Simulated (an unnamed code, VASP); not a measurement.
# Cu2O (Cuprite) in two plane-wave programs, part 2 of 2

Aim: how closely do two programs agree when they are given the same cell, functional and k mesh? The cell is taken from a series of VASP runs on this material, whose earlier steps may have relaxed, scaled or displaced it; both programs get it as it stands.

VASP 6.6.1 and the unnamed code.

So far. Step 4 (Differences): Among the levels compared at these points, filled levels agree within 25 meV and empty ones within 42 meV. The unnamed code's pressure holds a Pulay correction of 0.51 GPa; VASP's holds none.

### Step 5. VASP: band structure, HSE06

Level of this step: HSE06, no spin polarisation; plane waves and PAW (Cu, O) (VASP).

The same path points are solved in both programs, so levels can be compared one by one. The cell compared in this pair holds 77.83 Å³, against 73.00 Å³ for the pair before.

The run reads the wave functions of an earlier VASP run, which isn't shown here.

Input file INCAR:

```
SYSTEM = Cu2O
PREC = Accurate
ENCUT = 460
EDIFF = 1E-06
NELM = 100
ISMEAR = 0
SIGMA = 0.03
LREAL = .FALSE.
ALGO = Normal
LHFCALC = .TRUE.
AEXX = 0.25
GGA = PE
HFSCREEN = 0.2
LASPH = .TRUE.
NBANDS = 34
PRECFOCK = Fast
LORBIT = 11
LWAVE = .FALSE.
LCHARG = .FALSE.
KPAR = 4
```

Input file POSCAR:

```
Cu2O
1.0
    4.2696000000      0.0000000000      0.0000000000
    0.0000000000      4.2696000000      0.0000000000
    0.0000000000      0.0000000000      4.2696000000
Cu O
4 2
Direct
    0.7500000000      0.2500000000      0.7500000000
    0.2500000000      0.7500000000      0.7500000000
    0.7500000000      0.7500000000      0.2500000000
    0.2500000000      0.2500000000      0.2500000000
    0.5000000000      0.5000000000      0.5000000000
    0.0000000000      0.0000000000      0.0000000000
```

Input file KPOINTS:

```
Automatic mesh
0
Gamma
4 4 4
0 0 0
```

Input file KPOINTS_OPT:

```
Line mode
8
Line-mode
Reciprocal
  0.00000000   0.00000000   0.00000000 GAMMA
  0.00000000   0.50000000   0.00000000 X

  0.00000000   0.50000000   0.00000000 X
  0.50000000   0.50000000   0.00000000 M

  0.50000000   0.50000000   0.00000000 M
  0.00000000   0.00000000   0.00000000 GAMMA

  0.00000000   0.00000000   0.00000000 GAMMA
  0.50000000   0.50000000   0.50000000 R

  0.50000000   0.50000000   0.50000000 R
  0.00000000   0.50000000   0.00000000 X

  0.50000000   0.50000000   0.00000000 M
  0.50000000   0.50000000   0.50000000 R
```

PAW data sets: Cu and O (PBE family, release 64).

Launch:

```
mpirun -np 4 vasp_std
```

Numbers of over 12 decimals in the logs are rounded to 6 here.

Output:

```text
[banner, memory and clock lines left out]
running    4 mpi-ranks, on    1 nodes
[...]
LDA part: xc-table for (Slater+PW92), standard interpolation
 found WAVECAR, reading the header
 POSCAR, INCAR and KPOINTS ok, starting setup
[...]
reading WAVECAR
 the WAVECAR file was read successfully
 initial charge from wavefunction
 entering main loop
       N       E                     dE             d eps       ncg     rms          rms(c)
DAV:   1    -0.322921230603E+02   -0.32292E+02   -0.56295E+00   900   0.486E+01    0.529E+00
DAV:   2    -0.316471170622E+02    0.64501E+00   -0.34070E+00   868   0.388E+01    0.743E-01
DAV:   3    -0.317333344781E+02   -0.86217E-01   -0.16159E-01  1048   0.510E+00    0.782E-01
DAV:   4    -0.317250659219E+02    0.82686E-02   -0.80995E-02   956   0.579E+00    0.386E-01
[...]
DAV:   9    -0.317246404126E+02    0.40058E-05   -0.17470E-05   916   0.776E-02    0.224E-02
DAV:  10    -0.317246380217E+02    0.23909E-05   -0.42955E-06   592   0.222E-02    0.124E-02
DAV:  11    -0.317246375366E+02    0.48515E-06   -0.15506E-06   390   0.209E-02
   1 F= -.31724638E+02 E0= -.31724638E+02  d E =-.342105E-16
 Start KPOINTS_OPT (optional k-point list driver)
k-point batch [1-10\48]
       N       E                     dE             ncg
DAV:   1     0.575172545046E+04   -0.96857E+03      680
DAV:   2     0.377476528614E+03   -0.53742E+04      688
DAV:   3    -0.499309256529E+03   -0.87679E+03      878
DAV:   4    -0.579544632453E+03   -0.80235E+02      972
[...]
DAV:   8    -0.581987296752E+03   -0.27108E-04      712
DAV:   9    -0.581987297813E+03   -0.10609E-05      592
DAV:  10    -0.581987297889E+03   -0.76216E-07      512
[...]
k-point batch [41-48\48]
       N       E                     dE             ncg
DAV:   1     0.677503948047E+04   -0.99006E+04      544
DAV:   2     0.249749713105E+04   -0.42775E+04      558
DAV:   3     0.183453249611E+04   -0.66296E+03      706
DAV:   4     0.177140086767E+04   -0.63132E+02      788
[...]
DAV:   8     0.176940597871E+04   -0.20960E-04      552
DAV:   9     0.176940597770E+04   -0.10045E-05      448
DAV:  10     0.176940597760E+04   -0.10765E-06      344
```

OUTCAR, selected parts (step 5):

```text
 POSITION                                       TOTAL-FORCE (eV/Angst)
 -----------------------------------------------------------------------------------
      3.20220      1.06740      3.20220        -0.000000     -0.000000     -0.000000
      1.06740      3.20220      3.20220         0.000000     -0.000000     -0.000000
      3.20220      3.20220      1.06740        -0.000000     -0.000000     -0.000000
      1.06740      1.06740      1.06740         0.000000      0.000000      0.000000
      2.13480      2.13480      2.13480        -0.000000      0.000000      0.000000
      0.00000      0.00000      0.00000        -0.000000     -0.000000     -0.000000
 -----------------------------------------------------------------------------------
    total drift:                                0.000002      0.000011     -0.000002

  FREE ENERGIE OF THE ION-ELECTRON SYSTEM (eV)
  ---------------------------------------------------
  free  energy   TOTEN  =       -31.7246375366 eV

  energy  without entropy=      -31.7246375366  energy(sigma->0) =      -31.72463754

[... 3 further parts left out ...]
[key lines of the parts left out:]
E-fermi :   3.8480
```

### Step 6. The unnamed code: band structure, HSE06

The same cell, functional, mesh and smearing now go to the unnamed code, which takes its cutoff from its data sets.

The cell is taken from a series of VASP runs on this material, whose earlier steps may have relaxed, scaled or displaced it; both programs get it as it stands.

Input file input.yaml:

```yaml
crystal:
  lattice:
    - [4.2696, 0.0, 0.0]
    - [0.0, 4.2696, 0.0]
    - [0.0, 0.0, 4.2696]
  atoms:
    - { symbol: Cu, position: [0.75, 0.25, 0.75] }
    - { symbol: Cu, position: [0.25, 0.75, 0.75] }
    - { symbol: Cu, position: [0.75, 0.75, 0.25] }
    - { symbol: Cu, position: [0.25, 0.25, 0.25] }
    - { symbol: O, position: [0.5, 0.5, 0.5] }
    - { symbol: O, position: [0.0, 0.0, 0.0] }
hamiltonian:
  xc: { exchange: pbe, correlation: pbe, exx: { coeff: 0.25, omega: 0.2 } }
  pseudopotentials: { kind: paw }
kpoints:
  mp_grid: { grid: [4, 4, 4] }
  band_path:
    path:
      - [0.0, 0.0, 0.0]
      - [0.0, 0.28571, 0.0]
      - [0.0, 0.5, 0.0]
      - [0.28571, 0.5, 0.0]
      - [0.42857, 0.42857, 0.0]
      - [0.14286, 0.14286, 0.0]
      - [0.07143, 0.07143, 0.07143]
      - [0.35714, 0.35714, 0.35714]
      - [0.35714, 0.5, 0.35714]
      - [0.07143, 0.5, 0.07143]
      - [0.5, 0.5, 0.14286]
      - [0.5, 0.5, 0.5]
    npoints: 1
scf:
  occupations: { method: gaussian, width: 0.03 }
  n_extra_bands: 9
output:
  forces: true
  stress: true
  eigenvalues: true
```

Launch:

```
dft run input.yaml --threads 4 --pin off --max-ram 9216MiB --backend cpu --events-out ev --progress --plain --runs-dir out
```

Output:

```text
[...]
--- Band table (eV; the first three rows and the last of 10) ---
  k-point 0: bands = [... 40 lower, 7.5771, 9.8229, 9.8229, 9.8229, 11.8325, 12.3588, 12.3588, 19.8864, ... 5 higher]
  k-point 1: bands = [... 40 lower, 7.6574, 8.3712, 9.6923, 9.6923, 12.4042, 13.2723, 13.7841, 18.4450, ... 5 higher]
  k-point 2: bands = [... 40 lower, 8.1006, 8.1006, 9.5038, 9.5038, 13.6445, 13.6445, 15.4877, 15.4877, ... 5 higher]
  k-point 9: bands = [... 40 lower, 8.9113, 9.0575, 9.0575, 9.0575, 13.6793, 13.6793, 13.6793, 16.6151, ... 5 higher]
[key lines of the parts left out:]
Free energy (F): -27629.023440 eV
Fermi energy:    10.827921 eV
P = ⅓ Tr σ = 1.0415 GPa (10.415 kbar)
```

Wall time 53 s (4 threads of Intel Xeon Platinum 8559C (Emerald Rapids), shared host); peak memory 1.4 GiB.

### Step 7. Differences

What differs besides the data sets and the points named for the pairs above, as far as they apply: exact exchange at q = 0 is treated differently, which shows on coarse meshes; VASP keeps PBE cores, the unnamed code makes them for the functional; VASP takes a coarser grid for exact exchange (PRECFOCK = Fast). Total energies have different zeros and are not compared.

Both answers:

```csv
quantity,unnamed code,VASP,difference
gap over the path points (eV),2.010,2.024,-0.014
```

Levels at points of the path, from each program's valence-band top (eV; 4 filled, then empty):

```csv
k (reciprocal lattice),unnamed code,VASP
0.000 0.000 0.000,-2.25 0.00 0.00 0.00 2.01 2.54 2.54,-2.25 0.00 0.00 0.00 2.02 2.55 2.55
0.000 0.286 0.000,-2.07 -1.70 -0.17 -0.17 2.74 3.70 4.12,-2.07 -1.70 -0.17 -0.17 2.75 3.71 4.13
0.000 0.500 0.000,-1.72 -1.72 -0.32 -0.32 3.82 3.82 5.67,-1.72 -1.72 -0.32 -0.32 3.83 3.83 5.67
0.286 0.500 0.000,-1.78 -1.78 -0.56 -0.56 3.70 3.70 5.46,-1.78 -1.78 -0.55 -0.55 3.71 3.71 5.47
0.429 0.429 0.000,-1.79 -1.75 -0.70 -0.62 3.43 3.50 5.45,-1.78 -1.74 -0.70 -0.62 3.44 3.52 5.46
0.143 0.143 0.000,-2.28 -0.84 -0.35 -0.09 2.39 3.28 3.60,-2.29 -0.83 -0.35 -0.09 2.40 3.29 3.61
0.071 0.071 0.071,-2.28 -0.28 -0.28 -0.04 2.16 2.95 2.95,-2.29 -0.28 -0.28 -0.04 2.17 2.96 2.96
0.357 0.357 0.357,-1.41 -0.93 -0.93 -0.75 3.90 4.35 4.35,-1.41 -0.92 -0.92 -0.75 3.91 4.37 4.37
0.357 0.500 0.357,-1.14 -1.11 -0.81 -0.74 3.79 4.07 4.47,-1.14 -1.11 -0.81 -0.74 3.81 4.08 4.49
0.071 0.500 0.071,-1.77 -1.71 -0.37 -0.35 3.83 3.88 5.48,-1.76 -1.70 -0.37 -0.35 3.84 3.89 5.49
```

Among the levels compared at these points, filled levels agree within 8 meV and empty ones within 15 meV.

### Step 8. Summary of results

```yaml
difference_in_gap_over_the_path_points_band_structure_lda: -0.0087 eV
difference_in_pressure_band_structure_lda: -0.61 GPa
difference_in_gap_over_the_path_points_band_structure_hse06: -0.014 eV
```

What this shows: The difference in pressure is -0.61 GPa (band structure, LDA), within the 1 GPa picked in this series as the mark of a large difference. 1 further run of this series is not shown here. How closely two codes agree says nothing of how well the functional describes the real material.

[Lines on the potential files, build, host, timing and source positions are cut from VASP's logs without a mark.]

[Logs are printed without paths, hosts, clocks, repeated set-up lines and the standing remarks that a program may print on its own settings, such as how far it seeks lower states.]

[Hosts, paths, dates, database ids (printed as entryN), source tags and the programs' standing remarks are cut or masked in the printed files.]
